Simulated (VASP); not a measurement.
# Ag16S7 (a cell with a defect) in VASP: notebook

One crystal, Ag16S7 (a cell with a defect), is run at these levels: PBE; tasks: single point.

Everything below comes from runs of VASP 6.6.1. Logs are shortened: lines on timing, memory, paths and dates and some standing lists are left out, and cuts for length are marked.

## Step 1: Starting point

The cell holds a defect, 23 atoms: a = 8.268 Å, b = 5.811 Å, c = 8.052 Å, α = 90.00°, β = 93.82°, γ = 90.00°.

## Step 2: Single point, PBE

Contents of INCAR:

```
PREC = Accurate
ENCUT = 520
EDIFF = 1E-6
ISMEAR = 1
SIGMA = 0.15
LREAL = Auto
LASPH = True
NELM = 100
ALGO = Fast
ISIF = 2
LWAVE = False
LCHARG = False
GGA = PE
NBANDS = 126
```

Contents of KPOINTS:

```
regular mesh
0
Gamma
  2 3 2
```

Contents of POSCAR:

```
Ag16S7
1.0
    8.2677762600      0.0000000000      0.0000000000
    0.0000000000      5.8107798500      0.0000000000
   -0.5362840900      0.0000000000      8.0339064900
Ag S
16 7
Direct
    0.3856021975      0.2086879956      0.2423411329
    0.3434120636      0.6839169789      0.3073540877
    0.2069141626      0.9253455025      0.6525459322
    0.0984356093      0.3372810622      0.7874475522
    0.0941492828      0.3014782947      0.4144989743
    0.1766209917      0.9006818594      0.0262320703
    0.3714719173      0.4160918263      0.6028552867
    0.4171230742      0.1523487420      0.8927940609
    0.7359071989     -0.0195617461      0.3538461648
    0.8808556247      0.5918258975      0.1971384658
    0.6700919602      0.8954336826      0.7308652406
    0.6740992279      0.4154712555      0.7944960534
    0.6382211376      0.5090172191      0.4248784827
    0.5787630743      0.7907694180      0.0806468187
    0.9345351936      0.6722624331      0.5647899942
    0.8594469644      0.0754921046      1.0240732837
    0.1271130120      0.3382320533      0.1011253991
    0.0728425470      0.8636703041      0.3427584082
    0.3729491700      0.6665494305      0.8640780184
    0.4659209280      0.0088280749      0.5064106739
    0.6457799967      0.3261870263      0.1076677954
    0.9144393493      0.7146047703      0.8738072828
    0.8503603933      0.2372142872      0.5891997879
```

Potentials or basis: VASP PAW PBE potentials, release 64 (Ag, S).

Started as:

```bash
$ cat potpaw_PBE.64/Ag/POTCAR potpaw_PBE.64/S/POTCAR > POTCAR
$ mpirun -np 1 vasp_std > vasp.out
```

OUTCAR:

```text
PREC = Accurate
   ENCUT = 520
   EDIFF = 1E-6
   ISMEAR = 1
   LREAL = Auto
   LASPH = True
   NELM = 100
   ISIF = 2
   GGA = PE

 ion  position               nearest neighbor table
   1  0.386  0.209  0.242-  17 2.47  20 2.47  21 2.57   2 2.84   8 2.86   5 2.91   6 2.97  13 3.03
                             2 3.12   7 3.15  14 3.23   9 3.26
   2  0.343  0.684  0.307-  18 2.50  20 2.63  13 2.75  14 2.82   1 2.84   7 2.84   6 2.86  17 3.10
                             1 3.12   5 3.19   3 3.37
   3  0.207  0.925  0.653-  20 2.56  19 2.60  18 2.69  15 2.74   4 2.80   8 2.84   5 3.01   6 3.04
                             7 3.20   7 3.29   2 3.37
   4  0.098  0.337  0.787-  17 2.52  23 2.58  22 2.78   3 2.80   7 2.82  15 2.92   8 2.92  19 3.00
                             5 3.01  16 3.22   6 3.22  12 3.54
   5  0.094  0.301  0.414-  23 2.56  17 2.56  18 2.61   7 2.75  15 2.84   1 2.91  10 2.93   4 3.01
                             3 3.01   2 3.19   9 3.51
   6  0.177  0.901  0.026-  19 2.54  22 2.65  17 2.65   8 2.74  18 2.75  16 2.81   2 2.86   1 2.97
                             3 3.04   4 3.22  14 3.39  10 3.40
   7  0.371  0.416  0.603-  19 2.56  20 2.63   5 2.75  13 2.76   8 2.80   4 2.82   2 2.84  12 2.85
                             1 3.15   3 3.20   3 3.29
   8  0.417  0.152  0.893-  21 2.67   6 2.74  12 2.78   7 2.80   3 2.84  19 2.85   1 2.86  14 2.87
                             4 2.92  11 2.94  19 3.02
   9  0.736  0.980  0.354-  23 2.54  20 2.62  14 2.71  18 2.87  21 2.89  10 2.89  15 2.90  13 2.92
                            16 2.96  11 3.16  13 3.24   1 3.26   5 3.51
  10  0.881  0.592  0.197-  18 2.48  21 2.55  17 2.67  22 2.73  13 2.85  14 2.85   9 2.89   5 2.93
                            15 3.00  16 3.14  16 3.31   6 3.40
  11  0.670  0.895  0.731-  20 2.48  22 2.49  23 2.77  12 2.84  16 2.94  15 2.94   8 2.94  14 3.03
                            19 3.05  12 3.06   9 3.16  13 3.33
  12  0.674  0.415  0.794-  23 2.50  21 2.60  22 2.68   8 2.78  11 2.84   7 2.85  19 2.97  13 3.02
                            16 3.05  11 3.06  15 3.29  14 3.31   4 3.54
  13  0.638  0.509  0.425-  23 2.65   2 2.75   7 2.76  21 2.77  15 2.79  10 2.85   9 2.92  12 3.02
                             1 3.03  14 3.23   9 3.24  11 3.33
  14  0.579  0.791  0.081-  19 2.46   9 2.71  21 2.76   2 2.82  10 2.85   8 2.87  16 2.91  11 3.03
                            21 3.17   1 3.23  13 3.23  12 3.31   6 3.39
  15  0.935  0.672  0.565-  18 2.45  22 2.52  23 2.63   3 2.74  13 2.79   5 2.84   9 2.90   4 2.92
                            11 2.94  10 3.00  12 3.29
  16  0.859  0.075  0.024-  21 2.42  22 2.48  17 2.73   6 2.81  14 2.91  11 2.94   9 2.96  12 3.05
                            10 3.14   4 3.22  10 3.31
  17  0.127  0.338  0.101-   1 2.47   4 2.52   5 2.56   6 2.65  10 2.67  16 2.73   2 3.10
  18  0.073  0.864  0.343-  15 2.45  10 2.48   2 2.50   5 2.61   3 2.69   6 2.75   9 2.87
  19  0.373  0.667  0.864-  14 2.46   6 2.54   7 2.56   3 2.60   8 2.85  12 2.97   4 3.00   8 3.02
                            11 3.05
  20  0.466  0.009  0.506-   1 2.47  11 2.48   3 2.56   9 2.62   7 2.63   2 2.63
  21  0.646  0.326  0.108-  16 2.42  10 2.55   1 2.57  12 2.60   8 2.67  14 2.76  13 2.77   9 2.89
                            14 3.17
  22  0.914  0.715  0.874-  16 2.48  11 2.49  15 2.52   6 2.65  12 2.68  10 2.73   4 2.78
  23  0.850  0.237  0.589-  12 2.50   9 2.54   5 2.56   4 2.58  15 2.63  13 2.65  11 2.77

  LATTYP: Found a simple monoclinic cell.
 ALAT       =     8.0517857718
 B/A-ratio  =     0.7216759132
 C/A-ratio  =     1.0268251658
 COS(beta)  =    -0.0666043664

  Lattice vectors:

 A1 = (  -0.5362840900,   0.0000000000,   8.0339064900)
 A2 = (   0.0000000000,  -5.8107798500,   0.0000000000)
 A3 = (   8.2677762600,   0.0000000000,   0.0000000000)

Analysis of symmetry for initial positions (statically):
=====================================================================
 Subroutine PRICEL returns:
 Original cell was already a primitive cell.

 Routine SETGRP: Setting up the symmetry group for a
 simple monoclinic supercell.

 Subroutine GETGRP returns: Found  1 space group operations
 (whereof  1 operations were pure point group operations)
 out of a pool of  4 trial point group operations.

The static configuration has the point symmetry C_1 .

Analysis of symmetry for dynamics (positions and initial velocities):
=====================================================================
 Subroutine PRICEL returns:
 Original cell was already a primitive cell.

 Routine SETGRP: Setting up the symmetry group for a
 simple monoclinic supercell.

 Subroutine GETGRP returns: Found  1 space group operations
 (whereof  1 operations were pure point group operations)
 out of a pool of  4 trial point group operations.

The dynamic configuration has the point symmetry C_1 .

 Subroutine INISYM returns: Found  1 space group operations
 (whereof  1 operations are pure point group operations),
 and found     1 'primitive' translations

----------------------------------------------------------------------------------------

                                     Primitive cell

  volume of cell :     385.9668

  direct lattice vectors                    reciprocal lattice vectors
     8.267776260  0.000000000  0.000000000     0.120951507  0.000000000  0.008073827
     0.000000000  5.810779850  0.000000000     0.000000000  0.172093940  0.000000000
    -0.536284090  0.000000000  8.033906490     0.000000000  0.000000000  0.124472447

  length of vectors
     8.267776260  5.810779850  8.051785772     0.121220682  0.172093940  0.124472447

  position of ions in fractional coordinates (direct lattice)
     0.385602197  0.208687996  0.242341133
     0.343412064  0.683916979  0.307354088
     0.206914163  0.925345503  0.652545932
     0.098435609  0.337281062  0.787447552
     0.094149283  0.301478295  0.414498974
     0.176620992  0.900681859  0.026232070
[... 15 lines left out ...]
     0.914439349  0.714604770  0.873807283
     0.850360393  0.237214287  0.589199788

  ion indices of the primitive-cell ions
   primitive index   ion index
                 1           1
                 2           2
                 3           3
                 4           4
                 5           5
                 6           6
[... 15 lines left out ...]
                22          22
                23          23

----------------------------------------------------------------------------------------

 KPOINTS: regular mesh

Automatic generation of k-mesh.
 Grid dimensions read from file:
 generate k-points for:    2    3    2

 Generating k-lattice:

  Cartesian coordinates                     Fractional coordinates (reciprocal lattice)
     0.060475754  0.000000000  0.004036913     0.500000000  0.000000000 -0.000000000
     0.000000000  0.057364647  0.000000000     0.000000000  0.333333333  0.000000000
     0.000000000  0.000000000  0.062236224     0.000000000  0.000000000  0.500000000

  Length of vectors
     0.060610341  0.057364647  0.062236224

  Shift w.r.t. Gamma in fractional coordinates (k-lattice)
     0.000000000  0.000000000  0.000000000

 Subroutine IBZKPT returns following result:
 ===========================================

 Found      8 irreducible k-points:

 Following reciprocal coordinates:
            Coordinates               Weight
  0.000000  0.000000  0.000000      1.000000
  0.500000  0.000000 -0.000000      1.000000
  0.000000  0.333333  0.000000      2.000000
  0.500000  0.333333 -0.000000      2.000000
  0.000000  0.000000  0.500000      1.000000
  0.500000  0.000000  0.500000      1.000000
  0.000000  0.333333  0.500000      2.000000
  0.500000  0.333333  0.500000      2.000000
   k-points           NKPTS =      8   k-points in BZ     NKDIM =      8   number of bands    NBANDS=    126
   number of dos      NEDOS =    301   number of ions     NIONS =     23
   total plane-waves  NPLWV = 184320
   dimension x,y,z NGX =    64 NGY =   48 NGZ =   60
   dimension x,y,z NGXF=   128 NGYF=   96 NGZF=  120
   ions per type =              16   7
   NGX,Y,Z   is equivalent  to a cutoff of  12.87, 13.73, 12.39 a.u.
   NGXF,Y,Z  is equivalent  to a cutoff of  25.74, 27.47, 24.78 a.u.
 SYSTEM =  unknown system
   PREC   = accura    normal or accurate (medium, high low for compatibility)
   ISTART =      0    job   : 0-new  1-cont  2-samecut
   ICHARG =      2    charge: 1-file 2-atom 10-const
   ISPIN  =      1    spin polarized calculation?
   LNONCOLLINEAR =      F non collinear calculations
   LSORBIT =      F    spin-orbit coupling
   LASPH  =      T    aspherical Exc in radial PAW
   ENCUT  =  520.0 eV  38.22 Ry    6.18 a.u.  15.37 10.80 14.97*2*pi/ulx,y,z
   NELM   =    100;   NELMIN=  2; NELMDL= -5     # of ELM steps
   EDIFF  = 0.1E-05   stopping-criterion for ELM
   LREAL  =      T    real-space projection
   EDIFFG = 0.1E-04   stopping-criterion for IOM
   NSW    =      0    number of steps for IOM
   IBRION =     -1    ionic relax: 0-MD 1-quasi-New 2-CG
   NFREE  =      0    steps in history (QN), initial steepest desc. (CG)
   ISIF   =      2    stress and relaxation
   ISYM   =      2    0-nonsym 1-usesym 2-fastsym
   POTIM  = 0.5000    time-step for ionic-motion
   TEBEG  =    0.0;   TEEND  =   0.0 temperature during run
   PSTRESS=    0.0 pullay stress
   NELECT =     218.0000    total number of electrons
   NUPDOWN=      -1.0000    fix difference up-down
   EMIN   =  10.00;   EMAX   =-10.00  energy-range for DOS
   EFERMI =   0.00;   METHOD = LEGACY
   ISMEAR =     1;   SIGMA  =   0.15  broadening in eV -4-tet -1-fermi 0-gaus
   EFERMI_NEDOS =   21; number of points for ismear=-14 and -15
   IALGO  =     68    algorithm
   IMIX   =      4    mixing-type and parameters
     AMIX     =   0.40;   BMIX     =  1.00
     AMIX_MAG =   1.60;   BMIX_MAG =  1.00
  volume/ion in A,a.u.               =      16.78       113.24
  Fermi-wavevector in a.u.,A,eV,Ry     =   1.353247  2.557266 24.916037  1.831277
  Thomas-Fermi vector in A             =   2.480518
   LORBIT       =      0    0 simple, 1 ext, 2 COOP (PROOUT), +10 PAW based schemes
   GGA     = PE    functional components
   LHFCALC =     F    Hartree Fock is set to
   AEXX    =    0.0000 exact exchange contribution
   IVDW    =     0    specifies the selected vdW correction
   LEPSILON=     F    determine dielectric tensor
   LRPA    =     F    only Hartree local field effects (RPA)
 non-spin polarized calculation
 RMM-DIIS sequential band-by-band and
 Methfessel and Paxton  Order N= 1 SIGMA  =   0.15
  energy-cutoff  :      520.00
  volume of cell :      385.97
 maximum number of plane-waves:     10416
 NGX is ok and might be reduce to    64
   NGX = 31   NGY = 21   NGZ = 29

 number of electron     217.9999997 magnetization

 Free energy of the ion-electron system (eV)
  ---------------------------------------------------
  ext. energy  EPLUGINS =         0.00000000
  ---------------------------------------------------
  free energy    TOTEN  =       -69.26800722 eV

  energy without entropy =      -69.26872123  energy(sigma->0) =      -69.26824522

 E-fermi :   8.4166     XC(G=0): -11.7527

 val. band max:        8.3728900601   @ k =   0.0000   0.0000   0.5000
 cond. band min:       8.4312068681   @ k =   0.0000   0.0000   0.5000
 fundamental gap:      0.0583168080
 Fermi energy:         8.4165898276

 k-point     1 :       0.0000    0.0000    0.0000
  band No.  band energies     occupation
      1      -5.8918      2.00000
      2      -5.3812      2.00000
      3      -5.2176      2.00000
      4      -5.1522      2.00000
      5      -5.0487      2.00000
      6      -4.8913      2.00000
[... 981 lines left out ...]
    120      11.7470      0.00000
    121      12.0186      0.00000
 [bands above 121 left out]

------------------------ aborting loop because EDIFF is reached ----------------------------------------

  FORCE on cell =-STRESS in cart. coord.  units (eV):
  Direction    XX          YY          ZZ          XY          YZ          ZX
  --------------------------------------------------------------------------------------
  -------------------------------------------------------------------------------------
  Total       29.3948176     24.5309277     25.2553649      1.3149672     -1.4331780     -0.7329921
  in kB      122.0201186    101.8297425    104.8369361      5.4585286     -5.9492308     -3.0427059
  external PRESSURE =     109.5622657 kB  Pullay stress =       0.0000000 kB

 VOLUME and BASIS-vectors are now :
 -----------------------------------------------------------------------------
  energy-cutoff  :      520.00
  volume of cell :      385.97
      direct lattice vectors                 reciprocal lattice vectors
     8.267776260  0.000000000  0.000000000     0.120951507  0.000000000  0.008073827
     0.000000000  5.810779850  0.000000000     0.000000000  0.172093940  0.000000000
    -0.536284090  0.000000000  8.033906490     0.000000000  0.000000000  0.124472447

 POSITION                                       TOTAL-FORCE (eV/Angst)
 -----------------------------------------------------------------------------------
      3.05811      1.21264      1.94695        -0.041800      0.002656      0.001138
      2.67442      3.97409      2.46925        -0.004906      0.028820      0.017076
      1.36077      5.37698      5.24249        -0.011445     -0.039622      0.002829
      0.39155      1.95987      6.32628        -0.004646     -0.007879     -0.006812
      0.55612      1.75182      3.33005         0.001084      0.027287     -0.004674
      1.44620      5.23366      0.21075        -0.000925     -0.045500      0.004578
[... 15 lines left out ...]
      7.09177      4.15241      7.02009         0.005439      0.032251     -0.008646
      6.71461      1.37840      4.73358         0.013525     -0.003726      0.000047
 -----------------------------------------------------------------------------------
    total drift:                                0.000969      0.012589     -0.008134

  FREE ENERGIE OF THE ION-ELECTRON SYSTEM (eV)
  ---------------------------------------------------
  free  energy   TOTEN  =       -69.2680072232 eV

  energy  without entropy=      -69.2687212269  energy(sigma->0) =      -69.26824522
```

Run time: 4.7 min. Hardware: 1 thread of Intel Xeon 6975P-C (Granite Rapids), shared host; peak memory 0.57 GiB.

Results:

```yaml
Free_energy: -69.2680 eV
Pressure: 11.0 GPa
Largest_force: 0.092 eV/Å
Band_gap_on_the_k_mesh: none (metal or under the smearing width)
```

Forces on the atoms (eV/Å):
```
Ag  -0.042  0.003  0.001
Ag  -0.005  0.029  0.017
Ag  -0.011 -0.040  0.003
Ag  -0.005 -0.008 -0.007
Ag   0.001  0.027 -0.005
Ag  -0.001 -0.045  0.005
Ag   0.018  0.019  0.088
Ag   0.005  0.023 -0.033
Ag  -0.011  0.003 -0.007
Ag  -0.013  0.024 -0.002
Ag  -0.005  0.009  0.021
Ag  -0.003  0.004 -0.007
Ag   0.018  0.005 -0.008
Ag  -0.034 -0.004  0.042
Ag   0.013  0.039  0.004
Ag  -0.010 -0.018 -0.011
S    0.030  0.011 -0.035
S    0.025 -0.025  0.015
S   -0.004 -0.049 -0.075
S    0.008 -0.009 -0.001
S    0.006 -0.027  0.004
S    0.005  0.032 -0.009
S    0.014 -0.004  0.000
```

Caveat: the k mesh is coarse (spacing up to 0.39 Å⁻¹), so the values aren't converged.

## Step 3: Single point, PBE

Contents of INCAR:

```
PREC     = Accurate       # precision mode
ENCUT    = 520            # plane-wave cutoff, eV
EDIFF    = 1E-7           # SCF threshold, eV
ISMEAR   = 1              # smearing method
SIGMA    = 0.15           # smearing width, eV
LREAL    = Auto         
LASPH    = True           # aspherical terms in the spheres
NELM     = 100            # most SCF steps
ALGO     = Fast           # electronic algorithm
ISIF     = 2              # what is computed and relaxed
LWAVE    = False          # write WAVECAR
LCHARG   = True           # write CHGCAR
GGA      = PE             # functional
LELF     = True           # ELF
LVHAR    = True         
NBANDS   = 126            # bands
```

Contents of KPOINTS:

```
Automatic mesh
0
Gamma
  2 3 2
```

Contents of POSCAR:

```
Ag16S7
1.0
    8.2677762600      0.0000000000      0.0000000000
    0.0000000000      5.8107798500      0.0000000000
   -0.5362840900      0.0000000000      8.0339064900
Ag S
16 7
Direct
    0.3782490283      0.1590397544      0.2703125811
    0.3278813528      0.6316788959      0.2715606664
    0.2416126891      0.9613036708      0.6319573182
    0.0967141050      0.3307619716      0.7852080439
    0.0845411593      0.2950127254      0.4194985346
    0.1727565701      0.9006667152      0.0153587797
    0.3623226331      0.4273866958      0.5960450257
    0.4085735717      0.1820790027      0.9001719162
    0.7670707503     -0.0154585103      0.3501825673
    0.8782072152      0.5720965319      0.1894252817
    0.6563726981      0.9260462690      0.7469112327
    0.6628404946      0.4401780942      0.7979425710
    0.6465101681      0.4923891584      0.4293926005
    0.5834083778      0.8080688171      0.0853744067
    0.9546615353      0.6858103564      0.5781506177
    0.8629644115      0.0979932151      1.0201116991
    0.1448424712      0.3400073744      0.1017075567
    0.0647693106      0.8561515198      0.3354493861
    0.3864765447      0.6934958997      0.8561219885
    0.5005410482     -0.1294234198      0.4645101365
    0.6350264661      0.3207774254      0.1203405841
    0.9118870132      0.7208128871      0.8759159705
    0.8336774696      0.2371020819      0.6049215293
```

Potentials or basis: VASP PAW PBE potentials, release 64 (Ag, S).

Started as:

```bash
$ cat potpaw_PBE.64/Ag/POTCAR potpaw_PBE.64/S/POTCAR > POTCAR
$ mpirun -np 1 vasp_std > vasp.out
```

Wall time 27 min (1 thread of Intel Xeon Platinum 8375C at 2.90GHz (Ice Lake), shared host); peak memory 0.57 GiB.

It converged, with:

* Free energy: -69.9144 eV
* Pressure: 10.9 GPa
* Largest force: 0.353 eV/Å
* Band gap on the k mesh: 0.16 eV, indirect (least direct gap 0.46 eV)

Forces on the atoms (eV/Å):
```
Ag  -0.042 -0.112  0.054
Ag  -0.051 -0.109 -0.089
Ag   0.077  0.048 -0.058
Ag  -0.009 -0.005 -0.017
Ag  -0.031  0.010  0.041
Ag  -0.015 -0.015 -0.037
Ag  -0.032  0.020 -0.001
Ag  -0.052  0.059  0.012
Ag   0.115  0.037 -0.037
Ag  -0.024 -0.017  0.001
Ag  -0.025  0.081  0.030
Ag  -0.052  0.070  0.030
Ag   0.011  0.019  0.041
Ag  -0.022  0.028  0.018
Ag   0.056  0.056  0.036
Ag  -0.001  0.039 -0.035
S    0.099  0.062  0.008
S   -0.052 -0.061  0.015
S    0.023  0.034  0.026
S    0.117 -0.300 -0.146
S   -0.021  0.007  0.053
S    0.009  0.023  0.012
S   -0.081  0.027  0.040
```

Stress tensor (GPa, compression positive):
```
11.74  0.24 -0.16
 0.24 10.58 -0.02
-0.16 -0.02 10.42
```

Levels at points of the mesh, in eV from the valence-band top:
```
           k point  band 107  band 108  band 109  band 110  band 111  band 112
(0.00, 0.00, 0.00)     -0.84     -0.66     -0.34      0.39      0.94      1.35
(0.50, 0.00, 0.00)     -0.78     -0.49     -0.29      0.35      0.75      1.41
(0.00, 0.00, 0.50)     -0.93     -0.62     -0.52      0.19      0.89      1.21
(0.50, 0.00, 0.50)     -0.79     -0.69     -0.30      0.16      0.79      0.99
```

PBE gaps usually lie below the measured ones, often by a third to a half.

(Part 1 of 2 ends here.)
